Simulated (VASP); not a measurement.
Runs of VASP 6.6.1 on SnCl. It takes space group P6_3mc (No. 186, hexagonal). The conventional cell has a = 3.498 Å, b = 3.498 Å, c = 10.062 Å, α = 90.00°, β = 90.00°, γ = 120.00°. Sn (site symmetry 3m) is surrounded by 1 Cl at 2.68 Å. Cl (site symmetry 3m) is surrounded by 1 Sn at 2.68 Å. The cell comes from a database or a generator and needn't be the stable form of this composition.

```csv
task,potentials or basis,cell,k mesh,cutoff (eV),smearing,mesh quality,gap on the mesh (eV),pressure (GPa),largest force (eV/Å)
single point,"VASP PAW PBE potentials, release 64 (Sn_d_GW, Cl_GW)",as given,4 × 4 × 1,450,gaussian 0.02 eV,coarse,none,0.7,0.02
single point,"VASP PAW PBE potentials, release 64 (Sn_d_GW, Cl_GW)",as given,5 × 5 × 2,450,gaussian 0.02 eV,coarse,none,(b),0.12
single point,"VASP PAW PBE potentials, release 64 (Sn_d, Cl)",as given,9 × 9 × 3,520,fermi-dirac 0.05 eV,not flagged,none,(a),0.10
single point,"VASP PAW PBE potentials, release 64 (Sn_d, Cl)","atoms moved at random, drawn with an rms of 0.05 Å",9 × 9 × 3,520,fermi-dirac 0.05 eV,not flagged,none,-0.2,0.26
```

Alike in all rows: level PBE; no spin polarisation.

Task: Fill in the values left out.

Result: (a) -0.3; (b) -0.5.

Caveats: some runs use coarse meshes.

A k mesh can miss the band edges, and the runs leave out spin-orbit coupling on Sn.

A gap of «none» marks a metal or a gap under the smearing width.

Timing: 4 timed runs behind this (PBE single point; inputs of 4 atoms) took 10 s to 8.7 min of wall time each, on one MPI rank of Intel Xeon 6975P-C (Granite Rapids) or Intel Xeon Platinum 8488C (Sapphire Rapids). Launch command: `mpirun -np 1 vasp_std > vasp.out`. The hosts were shared with other jobs.
